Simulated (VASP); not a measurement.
# RbLaTa2O7 (P4/mmm) in VASP: single point with PBEsol

Aim: the single point of RbLaTa2O7 with PBEsol.

Program: VASP 6.6.1. These are calculated values, not measurements. Logs are shortened: lines on timing, memory, paths and dates and some standing lists are left out, and cuts for length are marked.

## 1. The cell of the first run

It takes space group P4/mmm (No. 123, tetragonal). Conventional cell: a = 3.923 Å, b = 3.923 Å, c = 11.352 Å, α = 90.00°, β = 90.00°, γ = 90.00°. La (site symmetry 4/mmm) has 12 O at 2.72 to 2.77 Å and 8 Ta at 3.61 Å within 3.7 Å. Within 3.1 Å of O (site symmetry 4/mmm) lie 2 Ta at 2.31 Å and 8 O at 2.72 Å and 4 La at 2.77 Å. O (site symmetry 2mm) has 2 Ta at 2.01 Å and 2 La at 2.72 Å and 6 O at 2.72 to 2.77 Å within 2.8 Å. Within 2.4 Å of O (site symmetry 4mm) lie 1 Ta at 1.81 Å. Rb (site symmetry 4/mmm) has 16 O at 3.18 to 4.27 Å and 4 Rb at 3.92 Å and 8 Ta at 4.36 Å within 4.4 Å. Ta (site symmetry 4mm) has 6 O at 1.81 to 2.31 Å within 2.4 Å.

## 2. Single point, PBEsol

INCAR reads:

```
PREC = Accurate ; ENCUT = 520
EDIFF = 1E-7 ; ISMEAR = 0
SIGMA = 0.1 ; LREAL = F
LASPH = T ; NELM = 100
ALGO = Normal ; ISIF = 2
LWAVE = F ; LCHARG = F
GGA = PS ; NBANDS = 53
```

KPOINTS reads:

```
regular mesh
0
Gamma
  6 6 2
```

POSCAR reads:

```
RbLaTa2O7
1.0
    3.9233852300      0.0000000000      0.0000000000
    0.0000000000      3.9233852300      0.0000000000
    0.0000000000      0.0000000000     11.3520472300
La O Rb Ta
1 7 1 2
Direct
    0.5000000000      0.5000000000      0.0000000000
    0.0000000000      0.0000000000      0.0000000000
    0.0000000000      0.5000000000      0.1655900000
    0.5000000000      0.0000000000      0.1655900000
    0.0000000000      0.5000000000      0.8344100000
    0.5000000000      0.0000000000      0.8344100000
    0.0000000000      0.0000000000      0.3629830000
    0.0000000000      0.0000000000      0.6370170000
    0.5000000000      0.5000000000      0.5000000000
    0.0000000000      0.0000000000      0.2036830000
    0.0000000000      0.0000000000      0.7963170000
```

Potentials or basis: VASP PAW PBE potentials, release 64 (La, O, Rb_sv, Ta_pv).

Run with:

```sh
$ cat potpaw_PBE.64/La/POTCAR potpaw_PBE.64/O/POTCAR potpaw_PBE.64/Rb_sv/POTCAR potpaw_PBE.64/Ta_pv/POTCAR > POTCAR
$ mpirun -np 1 vasp_std > vasp.out
```

OUTCAR:

```text
PREC = Accurate
   ENCUT = 520
   EDIFF = 1E-7
   ISMEAR = 0
   LREAL = F
   LASPH = T
   NELM = 100
   ISIF = 2
   GGA = PS

 ion  position               nearest neighbor table
   1  0.500  0.500  0.000-   3 2.72   4 2.72   5 2.72   6 2.72   4 2.72   6 2.72   3 2.72   5 2.72
                             2 2.77   2 2.77   2 2.77   2 2.77  11 3.61  10 3.61  10 3.61  10 3.61
   2  0.000  0.000  0.000-  10 2.31  11 2.31   1 2.77   1 2.77   1 2.77   1 2.77
   3  0.000  0.500  0.166-  10 2.01  10 2.01   1 2.72   1 2.72
   4  0.500  0.000  0.166-  10 2.01  10 2.01   1 2.72   1 2.72
   5  0.000  0.500  0.834-  11 2.01  11 2.01   1 2.72   1 2.72
   6  0.500  0.000  0.834-  11 2.01  11 2.01   1 2.72   1 2.72
   7  0.000  0.000  0.363-  10 1.81   9 3.18   9 3.18   9 3.18   9 3.18
   8  0.000  0.000  0.637-  11 1.81   9 3.18   9 3.18   9 3.18   9 3.18
   9  0.500  0.500  0.500-   7 3.18   8 3.18   7 3.18   8 3.18   7 3.18   8 3.18   7 3.18   8 3.18
                            10 4.36  11 4.36  10 4.36  11 4.36  10 4.36  11 4.36  10 4.36  11 4.36
  10  0.000  0.000  0.204-   7 1.81   4 2.01   3 2.01   3 2.01   4 2.01   2 2.31   1 3.61   1 3.61
                             1 3.61   1 3.61   9 4.36   9 4.36   9 4.36   9 4.36
  11  0.000  0.000  0.796-   8 1.81   6 2.01   5 2.01   5 2.01   6 2.01   2 2.31   1 3.61   1 3.61
                             1 3.61   1 3.61   9 4.36   9 4.36   9 4.36   9 4.36

  LATTYP: Found a simple tetragonal cell.
 ALAT       =     3.9233852300
 C/A-ratio  =     2.8934317087

  Lattice vectors:

 A1 = (   3.9233852300,   0.0000000000,   0.0000000000)
 A2 = (   0.0000000000,   3.9233852300,   0.0000000000)
 A3 = (   0.0000000000,   0.0000000000,  11.3520472300)

Analysis of symmetry for initial positions (statically):
=====================================================================
 Subroutine PRICEL returns:
 Original cell was already a primitive cell.

 Routine SETGRP: Setting up the symmetry group for a
 simple tetragonal supercell.

 Subroutine GETGRP returns: Found 16 space group operations
 (whereof 16 operations were pure point group operations)
 out of a pool of 16 trial point group operations.

The static configuration has the point symmetry D_4h.

Analysis of symmetry for dynamics (positions and initial velocities):
=====================================================================
 Subroutine PRICEL returns:
 Original cell was already a primitive cell.

 Routine SETGRP: Setting up the symmetry group for a
 simple tetragonal supercell.

 Subroutine GETGRP returns: Found 16 space group operations
 (whereof 16 operations were pure point group operations)
 out of a pool of 16 trial point group operations.

The dynamic configuration has the point symmetry D_4h.

 Subroutine INISYM returns: Found 16 space group operations
 (whereof 16 operations are pure point group operations),
 and found     1 'primitive' translations

----------------------------------------------------------------------------------------

                                     Primitive cell

  volume of cell :     174.7415

  direct lattice vectors                    reciprocal lattice vectors
     3.923385230  0.000000000  0.000000000     0.254881930  0.000000000  0.000000000
     0.000000000  3.923385230  0.000000000     0.000000000  0.254881930  0.000000000
     0.000000000  0.000000000 11.352047230     0.000000000  0.000000000  0.088089838

  length of vectors
     3.923385230  3.923385230 11.352047230     0.254881930  0.254881930  0.088089838

  position of ions in fractional coordinates (direct lattice)
     0.500000000  0.500000000  0.000000000
     0.000000000  0.000000000  0.000000000
     0.000000000  0.500000000  0.165590000
     0.500000000  0.000000000  0.165590000
     0.000000000  0.500000000  0.834410000
     0.500000000  0.000000000  0.834410000
     0.000000000  0.000000000  0.362983000
     0.000000000  0.000000000  0.637017000
     0.500000000  0.500000000  0.500000000
     0.000000000  0.000000000  0.203683000
     0.000000000  0.000000000  0.796317000

  ion indices of the primitive-cell ions
   primitive index   ion index
                 1           1
                 2           2
                 3           3
                 4           4
                 5           5
                 6           6
                 7           7
                 8           8
                 9           9
                10          10
                11          11

----------------------------------------------------------------------------------------

 KPOINTS: regular mesh

Automatic generation of k-mesh.
 Grid dimensions read from file:
 generate k-points for:    6    6    2

 Generating k-lattice:

  Cartesian coordinates                     Fractional coordinates (reciprocal lattice)
     0.042480322  0.000000000  0.000000000     0.166666667  0.000000000  0.000000000
     0.000000000  0.042480322  0.000000000     0.000000000  0.166666667  0.000000000
     0.000000000  0.000000000  0.044044919     0.000000000  0.000000000  0.500000000

  Length of vectors
     0.042480322  0.042480322  0.044044919

  Shift w.r.t. Gamma in fractional coordinates (k-lattice)
     0.000000000  0.000000000  0.000000000

 Subroutine IBZKPT returns following result:
 ===========================================

 Found     20 irreducible k-points:

 Following reciprocal coordinates:
            Coordinates               Weight
  0.000000  0.000000  0.000000      1.000000
  0.166667  0.000000  0.000000      4.000000
  0.333333  0.000000  0.000000      4.000000
  0.500000  0.000000  0.000000      2.000000
  0.166667  0.166667  0.000000      4.000000
  0.333333  0.166667  0.000000      8.000000
[... 12 lines left out ...]
  0.500000  0.333333  0.500000      4.000000
  0.500000  0.500000  0.500000      1.000000
   k-points           NKPTS =     20   k-points in BZ     NKDIM =     20   number of bands    NBANDS=     53
   number of dos      NEDOS =    301   number of ions     NIONS =     11
   total plane-waves  NPLWV =  75600
   dimension x,y,z NGX =    30 NGY =   30 NGZ =   84
   dimension x,y,z NGXF=    60 NGYF=   60 NGZF=  168
   ions per type =               1   7   1   2
   NGX,Y,Z   is equivalent  to a cutoff of  12.71, 12.71, 12.30 a.u.
   NGXF,Y,Z  is equivalent  to a cutoff of  25.42, 25.42, 24.60 a.u.
 SYSTEM =  unknown system
   PREC   = accura    normal or accurate (medium, high low for compatibility)
   ISTART =      0    job   : 0-new  1-cont  2-samecut
   ICHARG =      2    charge: 1-file 2-atom 10-const
   ISPIN  =      1    spin polarized calculation?
   LNONCOLLINEAR =      F non collinear calculations
   LSORBIT =      F    spin-orbit coupling
   LASPH  =      T    aspherical Exc in radial PAW
   ENCUT  =  520.0 eV  38.22 Ry    6.18 a.u.   7.29  7.29 21.11*2*pi/ulx,y,z
   NELM   =    100;   NELMIN=  2; NELMDL= -5     # of ELM steps
   EDIFF  = 0.1E-06   stopping-criterion for ELM
   LREAL  =      F    real-space projection
   EDIFFG = 0.1E-05   stopping-criterion for IOM
   NSW    =      0    number of steps for IOM
   IBRION =     -1    ionic relax: 0-MD 1-quasi-New 2-CG
   NFREE  =      0    steps in history (QN), initial steepest desc. (CG)
   ISIF   =      2    stress and relaxation
   ISYM   =      2    0-nonsym 1-usesym 2-fastsym
   POTIM  = 0.5000    time-step for ionic-motion
   TEBEG  =    0.0;   TEEND  =   0.0 temperature during run
   PSTRESS=    0.0 pullay stress
   NELECT =      84.0000    total number of electrons
   NUPDOWN=      -1.0000    fix difference up-down
   EMIN   =  10.00;   EMAX   =-10.00  energy-range for DOS
   EFERMI =   0.00;   METHOD = LEGACY
   ISMEAR =     0;   SIGMA  =   0.10  broadening in eV -4-tet -1-fermi 0-gaus
   EFERMI_NEDOS =   21; number of points for ismear=-14 and -15
   IALGO  =     38    algorithm
   IMIX   =      4    mixing-type and parameters
     AMIX     =   0.40;   BMIX     =  1.00
     AMIX_MAG =   1.60;   BMIX_MAG =  1.00
  volume/ion in A,a.u.               =      15.89       107.20
  Fermi-wavevector in a.u.,A,eV,Ry     =   1.282437  2.423454 22.376734  1.644644
  Thomas-Fermi vector in A             =   2.414748
   LORBIT       =      0    0 simple, 1 ext, 2 COOP (PROOUT), +10 PAW based schemes
   GGA     = PS    functional components
   LHFCALC =     F    Hartree Fock is set to
   AEXX    =    0.0000 exact exchange contribution
   IVDW    =     0    specifies the selected vdW correction
   LEPSILON=     F    determine dielectric tensor
   LRPA    =     F    only Hartree local field effects (RPA)
 non-spin polarized calculation
 Gauss-broadening in eV      SIGMA  =   0.10
  energy-cutoff  :      520.00
  volume of cell :      174.74
 maximum number of plane-waves:      4779
 NGX is ok and might be reduce to    30
   NGX = 15   NGY = 15   NGZ = 43

 number of electron      83.9999995 magnetization

 Free energy of the ion-electron system (eV)
  ---------------------------------------------------
  ext. energy  EPLUGINS =         0.00000000
  ---------------------------------------------------
  free energy    TOTEN  =      -100.55961269 eV

  energy without entropy =     -100.55961269  energy(sigma->0) =     -100.55961269

 E-fermi :   2.3540     XC(G=0): -10.0271

 val. band max:        1.8646891691   @ k =   0.5000   0.5000   0.0000
 cond. band min:       4.0455279873   @ k =   0.0000   0.0000   0.0000
 fundamental gap:      2.1808388182
 Fermi energy:         2.3540436884

 k-point     1 :       0.0000    0.0000    0.0000
  band No.  band energies     occupation
      1     -32.0599      2.00000
      2     -32.0599      2.00000
      3     -32.0596      2.00000
      4     -32.0596      2.00000
      5     -32.0258      2.00000
      6     -32.0178      2.00000
[... 45 lines left out ...]
     52       6.4756      0.00000
     53       6.5695      0.00000
[... 1062 lines left out ...]
     52       7.2777      0.00000
     53       7.2950      0.00000

------------------------ aborting loop because EDIFF is reached ----------------------------------------

  FORCE on cell =-STRESS in cart. coord.  units (eV):
  Direction    XX          YY          ZZ          XY          YZ          ZX
  --------------------------------------------------------------------------------------
  -------------------------------------------------------------------------------------
  Total       -6.6034960     -6.6034960     -6.9388397      0.0000000      0.0000000      0.0000000
  in kB      -60.5464113    -60.5464113    -63.6211246      0.0000000      0.0000000      0.0000000
  external PRESSURE =     -61.5713157 kB  Pullay stress =       0.0000000 kB

 VOLUME and BASIS-vectors are now :
 -----------------------------------------------------------------------------
  energy-cutoff  :      520.00
  volume of cell :      174.74
      direct lattice vectors                 reciprocal lattice vectors
     3.923385230  0.000000000  0.000000000     0.254881930  0.000000000  0.000000000
     0.000000000  3.923385230  0.000000000     0.000000000  0.254881930  0.000000000
     0.000000000  0.000000000 11.352047230     0.000000000  0.000000000  0.088089838

 POSITION                                       TOTAL-FORCE (eV/Angst)
 -----------------------------------------------------------------------------------
      1.96169      1.96169      0.00000        -0.000000      0.000000      0.000000
      0.00000      0.00000      0.00000        -0.000000      0.000000      0.000000
      0.00000      1.96169      1.87979         0.000000      0.000000      0.000170
      1.96169      0.00000      1.87979         0.000000      0.000000      0.000170
      0.00000      1.96169      9.47226         0.000000      0.000000     -0.000170
      1.96169      0.00000      9.47226        -0.000000      0.000000     -0.000170
      0.00000      0.00000      4.12060        -0.000000     -0.000000     -0.675581
      0.00000      0.00000      7.23145        -0.000000     -0.000000      0.675581
      1.96169      1.96169      5.67602        -0.000000      0.000000      0.000000
      0.00000      0.00000      2.31222         0.000000      0.000000     -0.118980
      0.00000      0.00000      9.03983        -0.000000     -0.000000      0.118980
 -----------------------------------------------------------------------------------
    total drift:                                0.000000      0.000000      0.000000

  FREE ENERGIE OF THE ION-ELECTRON SYSTEM (eV)
  ---------------------------------------------------
  free  energy   TOTEN  =      -100.5596126876 eV

  energy  without entropy=     -100.5596126876  energy(sigma->0) =     -100.55961269
```

It took 5.1 min on 1 thread of Intel Xeon Platinum 8488C (Sapphire Rapids), shared host; peak memory 0.38 GiB.

Results:

```yaml
Free_energy: -100.5596 eV
Pressure: -6.2 GPa
Largest_force: 0.676 eV/Å
Band_gap_on_the_k_mesh: 2.18 eV (least direct gap 2.33 eV)
```

Forces on the atoms (eV/Å):
```
La   0.000  0.000  0.000
O    0.000  0.000  0.000
O    0.000  0.000  0.000
O    0.000  0.000  0.000
O    0.000  0.000  0.000
O    0.000  0.000  0.000
O    0.000  0.000 -0.676
O    0.000  0.000  0.676
Rb   0.000  0.000  0.000
Ta   0.000  0.000 -0.119
Ta   0.000  0.000  0.119
```

Stress tensor (GPa, compression positive):
```
-6.05  0.00  0.00
 0.00 -6.05  0.00
 0.00  0.00 -6.36
```

Levels at points of the mesh, in eV from the valence-band top:
| k point | band 40 | band 41 | band 42 | band 43 | band 44 | band 45 |
| --- | --- | --- | --- | --- | --- | --- |
| (0.00, 0.00, 0.00) | -0.28 | -0.28 | -0.15 | 2.18 | 2.23 | 4.26 |
| (0.50, 0.00, 0.00) | -0.82 | -0.25 | -0.16 | 4.04 | 4.18 | 4.18 |
| (0.50, 0.50, 0.00) | -0.33 | 0.00 | 0.00 | 4.06 | 4.06 | 4.26 |
| (0.00, 0.00, 0.50) | -0.46 | -0.28 | -0.28 | 2.18 | 2.23 | 4.26 |
| (0.50, 0.00, 0.50) | -0.82 | -0.50 | -0.12 | 4.04 | 4.17 | 4.18 |
| (0.50, 0.50, 0.50) | -0.63 | 0.00 | 0.00 | 4.06 | 4.06 | 4.26 |

Caveat: the cell stands under tension; the PAW data sets were made with another functional, which shifts forces and pressure a little; spin-orbit coupling is left out, which moves the levels of the heavy elements.
